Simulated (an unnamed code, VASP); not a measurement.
# YSi in two plane-wave programs, part 2 of 2

One calculation is typed for both programs; each brings its own data sets and cutoff. How far apart do they land?

VASP 6.6.1 and the unnamed code.

So far: Set-up; the unnamed code: relaxation of cell and atoms, r2SCAN with rVV10.

**3. VASP: relaxation of cell and atoms, r2SCAN with rVV10**

Level of this step: r2SCAN with rVV10; plane waves and PAW (Y_sv, Si) (VASP).

The same cell, functional, mesh and smearing now go to VASP, with its own data sets and cutoff.

Lines of VASP's logs that name or quote its potential files are left out.

File INCAR:

```
SYSTEM = YSi
PREC = Accurate
ENCUT = 520
EDIFF = 1E-06
NELM = 100
ISMEAR = -1
SIGMA = 0.05
LREAL = .FALSE.
ALGO = Normal
METAGGA = R2SCAN
LUSE_VDW = .TRUE.
IVDW_NL = 2
BPARAM = 11.95
CPARAM = 0.0093
LASPH = .TRUE.
NBANDS = 21
LORBIT = 11
LWAVE = .FALSE.
LCHARG = .FALSE.
KPAR = 4
IBRION = 2
NSW = 60
ISIF = 3
EDIFFG = -0.01
```

File POSCAR:

```
YSi
1.0
    2.1432990152     -5.2837738283      0.0000000000
    2.1432990152      5.2837738283      0.0000000000
    0.0000000000      0.0000000000      3.8336549400
Y Si
2 2
Direct
    0.1406278200      0.8593721800      0.2500000000
    0.8593721800      0.1406278200      0.7500000000
    0.4244761200      0.5755238800      0.2500000000
    0.5755238800      0.4244761200      0.7500000000
```

File KPOINTS:

```
Automatic mesh
0
Gamma
5 5 5
0 0 0
```

The projector-augmented-wave data sets are Y_sv and Si (PBE family, release 64).

The run is started by

```
$ mpirun -np 4 vasp_std
```

Numbers of over 12 decimals in the logs are rounded to 6 here.

What it wrote:

```text
[banner, memory and clock lines left out]
running    4 mpi-ranks, on    1 nodes
 distrk:  each k-point on    1 cores,    4 groups
 distr:  one band on    1 cores,    1 groups

 POSCAR found type information on POSCAR Y Si
 POSCAR found :  2 types and       4 ions
|                                                                             |
|               ----> ADVICE to this user running VASP <----                  |
|                                                                             |
|     You have switched on vdW-DFT.                                           |
|     This routine was written and supplied by Jiri Klimes. We recommend      |
|     that you carefully read and cite the following publications:            |
|       J. Klimes, D.R. Bowler, A. Michelides                                 |
|          J. Phys.: Cond Matt. 22 022201 (2010)                              |
|       J. Klimes, D.R. Bowler, A. Michelides                                 |
|          Phys. Rev. B. 83, 195131 (2011)                                    |
|     and references therein.                                                 |
|                                                                             |

|                                                                             |
|               ----> ADVICE to this user running VASP <----                  |
|                                                                             |
|     You enforced a specific xc type in the INCAR file but a different       |
|     [... a line on the potential file left out ...]
|     I HOPE YOU KNOW WHAT YOU ARE DOING!                                     |
|                                                                             |

 LDA part: xc-table for (None), standard interpolation
 POSCAR, INCAR and KPOINTS ok, starting setup
 FFT: planning ... GRIDC
 FFT: planning ... GRID_SOFT
 FFT: planning ... GRID
 WAVECAR not read
 entering main loop
       N       E                     dE             d eps       ncg     rms          rms(c)
Total rVV10 correction in eV:      0.5344672    32.7904247
Total rVV10 correction in eV:      0.5344672    32.7904247
Total rVV10 correction in eV:      0.5344672    32.7904247
Total rVV10 correction in eV:      0.5344672    32.7904247
DAV:   1     0.848031733412E+02    0.84803E+02   -0.15027E+04  1134   0.138E+03
DAV:   2    -0.579332285330E+02   -0.14274E+03   -0.13776E+03  1373   0.299E+02
DAV:   3    -0.689804898734E+02   -0.11047E+02   -0.10846E+02  2069   0.510E+01
DAV:   4    -0.694814491037E+02   -0.50096E+00   -0.49809E+00  1485   0.109E+01
DAV:   5    -0.694969200891E+02   -0.15471E-01   -0.15465E-01  1657   0.176E+00    0.412E+01
Total rVV10 correction in eV:      0.5234795    32.7904246
Total rVV10 correction in eV:      0.5234795    32.7904246
Total rVV10 correction in eV:      0.5234795    32.7904246
Total rVV10 correction in eV:      0.5234795    32.7904246
DAV:   6    -0.613526111337E+02    0.81443E+01   -0.53504E+00  1618   0.130E+01    0.271E+01
Total rVV10 correction in eV:      0.5192652    32.7904246
Total rVV10 correction in eV:      0.5192652    32.7904246
Total rVV10 correction in eV:      0.5192652    32.7904246
Total rVV10 correction in eV:      0.5192652    32.7904246
DAV:   7    -0.613286835658E+02    0.23928E-01   -0.30552E+00  1342   0.897E+00    0.676E+00
Total rVV10 correction in eV:      0.5193116    32.7904246
Total rVV10 correction in eV:      0.5193116    32.7904246
Total rVV10 correction in eV:      0.5193116    32.7904246
Total rVV10 correction in eV:      0.5193116    32.7904246
DAV:   8    -0.612530203501E+02    0.75663E-01   -0.41671E-01  1445   0.292E+00    0.163E+00
Total rVV10 correction in eV:      0.5198160    32.7904246
Total rVV10 correction in eV:      0.5198160    32.7904246
Total rVV10 correction in eV:      0.5198160    32.7904246
Total rVV10 correction in eV:      0.5198160    32.7904246
DAV:   9    -0.612394776941E+02    0.13543E-01   -0.96911E-02  1372   0.157E+00    0.432E-01
Total rVV10 correction in eV:      0.5198794    32.7904246
Total rVV10 correction in eV:      0.5198794    32.7904246
Total rVV10 correction in eV:      0.5198794    32.7904246
Total rVV10 correction in eV:      0.5198794    32.7904246
DAV:  10    -0.612394246045E+02    0.53090E-04   -0.38029E-03  1470   0.386E-01    0.122E-01
Total rVV10 correction in eV:      0.5198902    32.7904246
Total rVV10 correction in eV:      0.5198902    32.7904246
Total rVV10 correction in eV:      0.5198902    32.7904246
Total rVV10 correction in eV:      0.5198902    32.7904246
DAV:  11    -0.612394764300E+02   -0.51826E-04   -0.20292E-04  1749   0.968E-02    0.294E-02
Total rVV10 correction in eV:      0.5199040    32.7904246
[...]
Total rVV10 correction in eV:      0.5183700    32.7904246
   4 F= -.61242562E+02 E0= -.61231827E+02  d E =-.324258E-03
[...]
5 F= -.61242566E+02 E0= -.61231809E+02  d E =-.328494E-03
[...]
6 F= -.61242567E+02 E0= -.61231814E+02  d E =-.329337E-03
[...]
7 F= -.61242565E+02 E0= -.61231822E+02  d E =-.327872E-03
[...]
8 F= -.61242567E+02 E0= -.61231820E+02  d E =-.329234E-03
 curvature:  -0.46 expect dE=-0.547E-04 dE for cont linesearch -0.381E-05
 ZBRENT: accuracy reached
 trial: gam= 0.26106 g(F)=  0.293E-04 g(S)=  0.883E-04 ort =-0.856E-04 (trialstep = 0.940E+00)
 search vector abs. value=  0.134E-03
 bond charge predicted
       N       E                     dE             d eps       ncg     rms          rms(c)
Total rVV10 correction in eV:      0.5182994    32.7904246
Total rVV10 correction in eV:      0.5182994    32.7904246
Total rVV10 correction in eV:      0.5182994    32.7904246
Total rVV10 correction in eV:      0.5182994    32.7904246
DAV:   1    -0.612426348822E+02   -0.67810E-04   -0.76779E-03  1134   0.637E-01    0.107E-01
Total rVV10 correction in eV:      0.5182319    32.7904246
Total rVV10 correction in eV:      0.5182319    32.7904246
Total rVV10 correction in eV:      0.5182319    32.7904246
Total rVV10 correction in eV:      0.5182319    32.7904246
DAV:   2    -0.612426262901E+02    0.85922E-05   -0.50687E-04  1407   0.147E-01    0.412E-02
Total rVV10 correction in eV:      0.5181827    32.7904246
Total rVV10 correction in eV:      0.5181827    32.7904246
Total rVV10 correction in eV:      0.5181827    32.7904246
Total rVV10 correction in eV:      0.5181827    32.7904246
DAV:   3    -0.612426048016E+02    0.21489E-04   -0.53717E-05  1475   0.502E-02    0.207E-02
Total rVV10 correction in eV:      0.5181660    32.7904246
Total rVV10 correction in eV:      0.5181660    32.7904246
Total rVV10 correction in eV:      0.5181660    32.7904246
Total rVV10 correction in eV:      0.5181660    32.7904246
DAV:   4    -0.612426046022E+02    0.19934E-06   -0.12720E-05  1818   0.212E-02    0.145E-02
Total rVV10 correction in eV:      0.5181655    32.7904246
Total rVV10 correction in eV:      0.5181655    32.7904246
Total rVV10 correction in eV:      0.5181655    32.7904246
Total rVV10 correction in eV:      0.5181655    32.7904246
DAV:   5    -0.612426057149E+02   -0.11127E-05   -0.91518E-07   879   0.655E-03    0.494E-03
Total rVV10 correction in eV:      0.5181645    32.7904246
Total rVV10 correction in eV:      0.5181645    32.7904246
Total rVV10 correction in eV:      0.5181645    32.7904246
Total rVV10 correction in eV:      0.5181645    32.7904246
DAV:   6    -0.612426063325E+02   -0.61753E-06   -0.39937E-07   657   0.407E-03
Total rVV10 correction in eV:      0.5181646    32.7904246
Total rVV10 correction in eV:      0.5181646    32.7904246
Total rVV10 correction in eV:      0.5181646    32.7904246
Total rVV10 correction in eV:      0.5181646    32.7904246
Total rVV10 correction in eV:      0.5181645    32.7904246
Total rVV10 correction in eV:      0.5181645    32.7904246
Total rVV10 correction in eV:      0.5181645    32.7904246
Total rVV10 correction in eV:      0.5181645    32.7904246
   9 F= -.61242606E+02 E0= -.61231886E+02  d E =-.397753E-04
 trial-energy change:   -0.000040  1 .order   -0.000040   -0.000090    0.000010
 step:   0.8488(harm=  0.8488)  dis= 0.00074  next Energy=   -61.242607 (dE=-0.404E-04)
 reached required accuracy - stopping structural energy minimisation
```

Parts of OUTCAR (step 3):

```text
ion  position               nearest neighbor table
   1  0.141  0.859  0.250-   4 2.96   4 2.96   4 2.96   4 2.96   3 3.00   3 3.13   3 3.13   2 3.54
                             2 3.54   2 3.69   2 3.69   2 3.69   2 3.69
   2  0.859  0.141  0.750-   3 2.96   3 2.96   3 2.96   3 2.96   4 3.00   4 3.13   4 3.13   1 3.54
                             1 3.54   1 3.69   1 3.69   1 3.69   1 3.69
   3  0.424  0.576  0.250-   4 2.49   4 2.49   2 2.96   2 2.96   2 2.96   2 2.96   1 3.00   1 3.13
                             1 3.13
   4  0.576  0.424  0.750-   3 2.49   3 2.49   1 2.96   1 2.96   1 2.96   1 2.96   2 3.00   2 3.13
                             2 3.13

  LATTYP: Found a base centered orthorhombic cell.
 ALAT       =     4.2865980304
 B/A-ratio  =     2.4652527673
 C/A-ratio  =     0.8943350678

 Subroutine GETGRP returns: Found  8 space group operations
 (whereof  4 operations were pure point group operations)

The static configuration has the point symmetry C_2h.
 The point group associated with its full space group is D_2h.

 Found     27 irreducible k-points:

   k-points           NKPTS =     27   k-points in BZ     NKDIM =     27   number of bands    NBANDS=     21

   dimension x,y,z NGX =    42 NGY =   42 NGZ =   30
   dimension x,y,z NGXF=    84 NGYF=   84 NGZF=   60

   ENCUT  =  520.0 eV  38.22 Ry    6.18 a.u.  10.60 10.60  7.13*2*pi/ulx,y,z

   NELECT =      30.0000    total number of electrons

 k-points in reciprocal lattice and weights: Automatic mesh
   0.00000000  0.00000000  0.00000000       0.008
   0.20000000  0.00000000  0.00000000       0.032
   0.40000000  0.00000000  0.00000000       0.032
   0.20000000  0.20000000  0.00000000       0.016
   0.40000000  0.20000000  0.00000000       0.032
  -0.40000000  0.20000000  0.00000000       0.032
  -0.20000000  0.20000000  0.00000000       0.016
   0.40000000  0.40000000  0.00000000       0.016
  -0.40000000  0.40000000  0.00000000       0.016
[...]
0.40000000  0.40000000  0.40000000       0.032
  -0.40000000  0.40000000  0.40000000       0.032

 average (electrostatic) potential at core
       1 -38.8300       2 -38.8300       3 -86.3476       4 -86.3476

 E-fermi :   5.5301

 k-point     1 :       0.0000    0.0000    0.0000
  band No.  band energies     occupation
    ...
     10      -0.7102      2.00000
     11       2.6267      2.00000
     12       3.0853      2.00000
     13       3.7433      2.00000
     14       4.3065      2.00000
     15       5.9273      0.00071
     16       6.4100      0.00000
     17       7.5548      0.00000
     18       8.3728      0.00000
     19       8.4649      0.00000
    ...

 k-point     2 :       0.2000    0.0000    0.0000
  band No.  band energies     occupation
    ...
     10      -0.5010      2.00000
     11       1.6184      2.00000
     12       3.5118      2.00000
     13       3.6504      2.00000
     14       4.1274      2.00000
     15       5.9535      0.00042
     16       6.6816      0.00000
     17       6.8793      0.00000
     18       7.2919      0.00000
     19       8.1754      0.00000
    ...

 k-point     3 :       0.4000    0.0000    0.0000
  band No.  band energies     occupation
    ...
     10      -0.1753      2.00000
     11       1.1863      2.00000
     12       2.8295      2.00000
     13       3.1208      2.00000
     14       3.8157      2.00000
     15       6.1626      0.00001
     16       6.6082      0.00000
     17       6.8572      0.00000
     18       7.7761      0.00000
     19       8.2347      0.00000
    ...

  Total        0.0267528      0.0035556     -0.0203153      0.0000000     -0.0000000      0.0000000
  in kB        0.4961245      0.0659382     -0.3767426      0.0000000     -0.0000000      0.0000000
  external PRESSURE =       0.0617734 kB  Pullay stress =       0.0000000 kB

  energy-cutoff  :      520.00
  volume of cell :       86.39
      direct lattice vectors                 reciprocal lattice vectors
     2.131481957 -5.260620367  0.000000000     0.234578575 -0.095045824 -0.000000000
     2.131481957  5.260620367 -0.000000000     0.234578575  0.095045824  0.000000000
     0.000000000 -0.000000000  3.852475935     0.000000000  0.000000000  0.259573328

 POSITION                                       TOTAL-FORCE (eV/Angst)
 -----------------------------------------------------------------------------------
      2.13148      3.78408      0.96312         0.000000      0.004180     -0.000000
      2.13148     -3.78408      2.88936         0.000000     -0.004180      0.000000
      2.13148      0.79690      0.96312         0.000000      0.002682     -0.000000
      2.13148     -0.79690      2.88936         0.000000     -0.002682      0.000000
 -----------------------------------------------------------------------------------
    total drift:                                0.000000      0.000000      0.000000

  FREE ENERGIE OF THE ION-ELECTRON SYSTEM (eV)
  ---------------------------------------------------
  free  energy   TOTEN  =       -61.2426063325 eV

  energy  without entropy=      -61.2211657590  energy(sigma->0) =      -61.23188605

 reached required accuracy - stopping structural energy minimisation

 total charge
# of ion       s       p       d       f       tot
--------------------------------------------------
    1        2.171   6.384   1.020   0.029   9.604
    2        2.171   6.384   1.020   0.029   9.604
    3        0.754   0.934   0.000   0.000   1.688
    4        0.754   0.934   0.000   0.000   1.688
--------------------------------------------------
tot          5.851  14.635   2.040   0.057  22.584

[... 3 further parts left out ...]
```

CONTCAR:

```
YSi
   1.00000000000000
     2.1314819573798873   -5.2606203667006408    0.0000000000000000
     2.1314819573798873    5.2606203667006408   -0.0000000000000000
     0.0000000000000000   -0.0000000000000000    3.8524759350666651
  Y               Si
     2     2
Direct
     0.1403389613330516    0.8596610386669484    0.2500000000000000
     0.8596610386669484    0.1403389613330516    0.7500000000000000
     0.4242581653112608    0.5757418346887392    0.2500000000000000
     0.5757418346887392    0.4242581653112608    0.7500000000000000
```

The run keeps the 8 symmetry operations of its start, so it cannot find a distortion of lower symmetry.

**4. Differences**

Known differences besides the PAW data sets themselves: VASP keeps PBE cores, the unnamed code makes them for the functional; both relaxations stop at a tolerance, which leaves soft axes loose, and VASP keeps its plane-wave basis; the cutoff is 500 eV in the unnamed code and 520 eV in VASP; the unnamed code adds a Pulay correction to the stress that steers its cell, VASP none. Total energies have different zeros and are not compared.

The two programs side by side:

| quantity | unnamed code | VASP | difference |
| --- | --- | --- | --- |
| volume (Å³) | 86.39 | 86.39 | +0.00 % |
| edge a after relaxation, in the typed setting (Å) | 5.676 | 5.676 | +0.00 % |
| edge c after relaxation, in the typed setting (Å) | 3.851 | 3.853 | -0.03 % |

The walks stopped with 0.00 GPa left in the unnamed code and 0.01 GPa in VASP; each walk ends within a tolerance, so the volume difference is uncertain by about these residues over the bulk modulus, most in soft cells.

**5. What came out**

```yaml
difference_in_edge_c_after_relaxation_in_the_typed_setting_relaxation_of_cell_and_atoms_r2scan_with_rvv10: -0.034 %
```

**Reading.** The difference in edge c after relaxation, in the typed setting is -0.034 % (relaxation of cell and atoms, r2SCAN with rVV10), within the 1.2 % picked in this series as the mark of a large difference, as far as the stopping tolerances let one tell. Differences of this kind measure data sets and numerical settings, not the functional's error against experiment.

[Lines on the potential files, build, host, timing and source positions are cut from VASP's logs without a mark.]

[Logs are printed without paths, hosts, clocks, repeated set-up lines and the standing remarks that a program may print on its own settings, such as how far it seeks lower states.]

[Hosts, paths, dates, database ids (printed as entryN), source tags and the programs' standing remarks are cut or masked in the printed files.]
